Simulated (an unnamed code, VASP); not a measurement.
# GaAs: VASP beside the unnamed code, part 2 of 2

Aim: how closely do two programs agree when they are given the same cell, functional and k mesh? The cell is taken from a series of runs on this material, whose earlier steps may have relaxed, scaled, displaced or heated it; both programs get it as it stands.

VASP 6.6.1 and the unnamed code.

So far. Step 5 (VASP: single point, r2SCAN, pair 2): The run ends at a pressure of 7.51 GPa. Step 6 (unnamed code: single point, r2SCAN, pair 2): The run ends at a pressure of 7.30 GPa.

### 7. Differences

What differs besides the data sets and the points named for the pairs above, as far as they apply: the data sets hold 28 valence electrons in the unnamed code (on its PAW soft_1 files) and 18 in VASP. Total energies have different zeros and are not compared.

Both answers:

| quantity | unnamed code | VASP | difference |
| --- | --- | --- | --- |
| pressure (GPa) | 7.30 | 7.51 | -0.20 |
| gap on the k mesh (eV) | 1.587 | 1.575 | +0.012 |

A gap on the mesh is an upper bound, since the band edges may lie between its points.

### 8. VASP: single point, r2SCAN, pair 3

A single point takes one fixed geometry, so differences don't come from the geometry; what else differs is listed under the comparison. The cell compared in this pair holds 42.74 Å³, against 41.83 Å³ for the pair before.

INCAR

```
SYSTEM = GaAs
PREC = Accurate
ENCUT = 550
EDIFF = 1E-06
NELM = 120
ISMEAR = 0
SIGMA = 0.02
LREAL = .FALSE.
ALGO = Normal
METAGGA = R2SCAN
LASPH = .TRUE.
NBANDS = 15
LORBIT = 11
LWAVE = .FALSE.
LCHARG = .FALSE.
ISIF = 2
GGA_COMPAT = .FALSE.
EFERMI = MIDGAP
LMIXTAU = .TRUE.
KPAR = 2
```

POSCAR

```
GaAs
1.0
    0.0000000000      2.7750636404      2.7750636404
    2.7750636404      0.0000000000      2.7750636404
    2.7750636404      2.7750636404      0.0000000000
Ga As
1 1
Direct
    0.0000000000      0.0000000000      0.0000000000
    0.7500000000      0.7500000000      0.7500000000
```

KPOINTS

```
Automatic mesh
0
Gamma
16 16 16
0 0 0
```

Potentials, in the order of the species: Ga_d and As (PBE family, release 64).

Command:

```bash
$ mpirun -np 2 vasp_std
```

Numbers of over 12 decimals in the logs are rounded to 6 here.

The log of the run:

```text
[... set-up lines as in an earlier step ...]
 entering main loop
       N       E                     dE             d eps       ncg     rms          rms(c)
DAV:   1     0.668396219313E+02    0.66840E+02   -0.95836E+03  4462   0.179E+03
DAV:   2    -0.221105482798E+02   -0.88950E+02   -0.84760E+02  4833   0.341E+02
DAV:   3    -0.289661401445E+02   -0.68556E+01   -0.68294E+01  5288   0.738E+01
DAV:   4    -0.290706488773E+02   -0.10451E+00   -0.10448E+00  5256   0.100E+01
[...]
DAV:  17    -0.270126863579E+02   -0.19679E-04   -0.66466E-06  4546   0.255E-02    0.196E-03
DAV:  18    -0.270126879850E+02   -0.16271E-05   -0.60065E-07  4380   0.746E-03    0.726E-04
DAV:  19    -0.270126882359E+02   -0.25081E-06   -0.17212E-07  2805   0.435E-03
   1 F= -.27012688E+02 E0= -.27012688E+02  d E =0.000000E+00
```

From OUTCAR (step 8):

```text
  Total        1.4271416      1.4271416      1.4271416     -0.0000000      0.0000000     -0.0000000
  in kB       53.4969236     53.4969236     53.4969236     -0.0000000      0.0000000     -0.0000000
  external PRESSURE =      53.4969236 kB  Pullay stress =       0.0000000 kB

 POSITION                                       TOTAL-FORCE (eV/Angst)
 -----------------------------------------------------------------------------------
      0.00000      0.00000      0.00000        -0.000000     -0.000000     -0.000000
      4.16260      4.16260      4.16260         0.000000      0.000000      0.000000
 -----------------------------------------------------------------------------------
    total drift:                                0.000002      0.000002      0.000002

  FREE ENERGIE OF THE ION-ELECTRON SYSTEM (eV)
  ---------------------------------------------------
  free  energy   TOTEN  =       -27.0126882359 eV

  energy  without entropy=      -27.0126882359  energy(sigma->0) =      -27.01268824

[... 1 part as in an earlier step ...]

[... 2 further parts left out ...]
[key lines of the parts left out:]
E-fermi :   4.9448
```

The run ends at a pressure of 5.35 GPa.

### 9. The unnamed code: single point, r2SCAN, pair 3

The same cell, functional, mesh and smearing now go to the unnamed code, which takes its cutoff from its data sets.

The cell is taken from a series of runs on this material, whose earlier steps may have relaxed, scaled, displaced or heated it; both programs get it as it stands.

input.yaml

```yaml
crystal:
  lattice:
    - [0.0, 2.7750636404, 2.7750636404]
    - [2.7750636404, 0.0, 2.7750636404]
    - [2.7750636404, 2.7750636404, 0.0]
  atoms:
    - { symbol: Ga, position: [0.0, 0.0, 0.0] }
    - { symbol: As, position: [0.75, 0.75, 0.75] }
kpoints:
  mp_grid: { grid: [16, 16, 16] }
hamiltonian:
  xc: r2scan
  pseudopotentials: { kind: paw, paw: { folder: soft_1 } }
scf:
  occupations: { method: gaussian, width: 0.02 }
output:
  forces: true
  stress: true
  eigenvalues: true
```

Command:

```bash
$ dft run input.yaml --threads 4 --pin off --max-ram 10240MiB --backend cpu --events-out ev --progress --plain --runs-dir out
```

The log of the run:

```text
[...]
Crystal: 2 atoms, lattice volume = 42.741 Å³
Basis set: ecut = 500 eV, 1067 PW (Γ), exchange–correlation on 120×120×120 points (64 copies of the dense FFT grid, shifted against one another)
Bands: 18, of which v1, the nominal top of the filled ones, is band 14 counted from 1 (13 counted from 0)
Symmetry: 24 space group operations
[...]
--- Band table (eV; the first three rows and the last of 145) ---
  k-point 0: bands = [... 10 lower, -5.1914, 8.4403, 8.4403, 8.4403, 9.9148, 12.5057, 12.5057, 12.5057]
  k-point 1: bands = [... 10 lower, -5.1380, 7.7305, 8.3665, 8.3665, 10.3866, 12.6152, 12.6152, 12.6178]
  k-point 2: bands = [... 10 lower, -4.9811, 6.5385, 8.1758, 8.1758, 10.7409, 12.8932, 12.8932, 13.1540]
  k-point 144: bands = [... 10 lower, -2.2314, 1.4060, 4.5236, 4.7337, 13.5454, 13.7488, 14.5497, 14.9684]
[key lines of the parts left out:]
SCF converged after 7 iterations
Free energy (F): -8655.732283 eV
Fermi energy:    9.177670 eV
P = ⅓ Tr σ = 5.1604 GPa (51.604 kbar)
```

The job ended after 1.8 s (4 threads of AMD EPYC 9B45 (Zen 5), shared host; peak memory 0.64 GiB).

The run ends at a pressure of 5.16 GPa.

### 10. Side by side

What differs besides the data sets and the points named for the pairs above, as far as they apply: the data sets hold 28 valence electrons in the unnamed code (on its PAW soft_1 files) and 18 in VASP. Total energies have different zeros and are not compared.

The two programs side by side:

| quantity | unnamed code | VASP | difference |
| --- | --- | --- | --- |
| pressure (GPa) | 5.16 | 5.35 | -0.19 |
| gap on the k mesh (eV) | 1.475 | 1.451 | +0.023 |

A gap on the mesh is an upper bound, since the band edges may lie between its points.

### 11. Outcome

```yaml
difference_in_gap_on_the_k_mesh_single_point_r2scan_pair_1: 0.013 eV
difference_in_gap_on_the_k_mesh_single_point_r2scan_pair_2: 0.012 eV
difference_in_gap_on_the_k_mesh_single_point_r2scan_pair_3: 0.023 eV
```

In words: The difference in gap on the k mesh is 0.023 eV (single point, r2SCAN, pair 3), within the 0.08 eV picked in this series as the mark of a large difference. The data sets hold unlike numbers of valence electrons (28 in the unnamed code and 18 in VASP), so part of the differences may come from the potentials. 5 further pairs of this series are not shown here. Such differences can come from data sets, numerical settings and the points named under the comparisons, not from the functional's error against experiment.

[Lines on the potential files, build, host, timing and source positions are cut from VASP's logs without a mark.]

[Logs are printed without paths, hosts, clocks, repeated set-up lines and the standing remarks that a program may print on its own settings, such as how far it seeks lower states.]

[Hosts, paths, dates, database ids (printed as entryN), source tags and the programs' standing remarks are cut or masked in the printed files.]

[VASP runs that did not converge can be left out without a line of their own.]
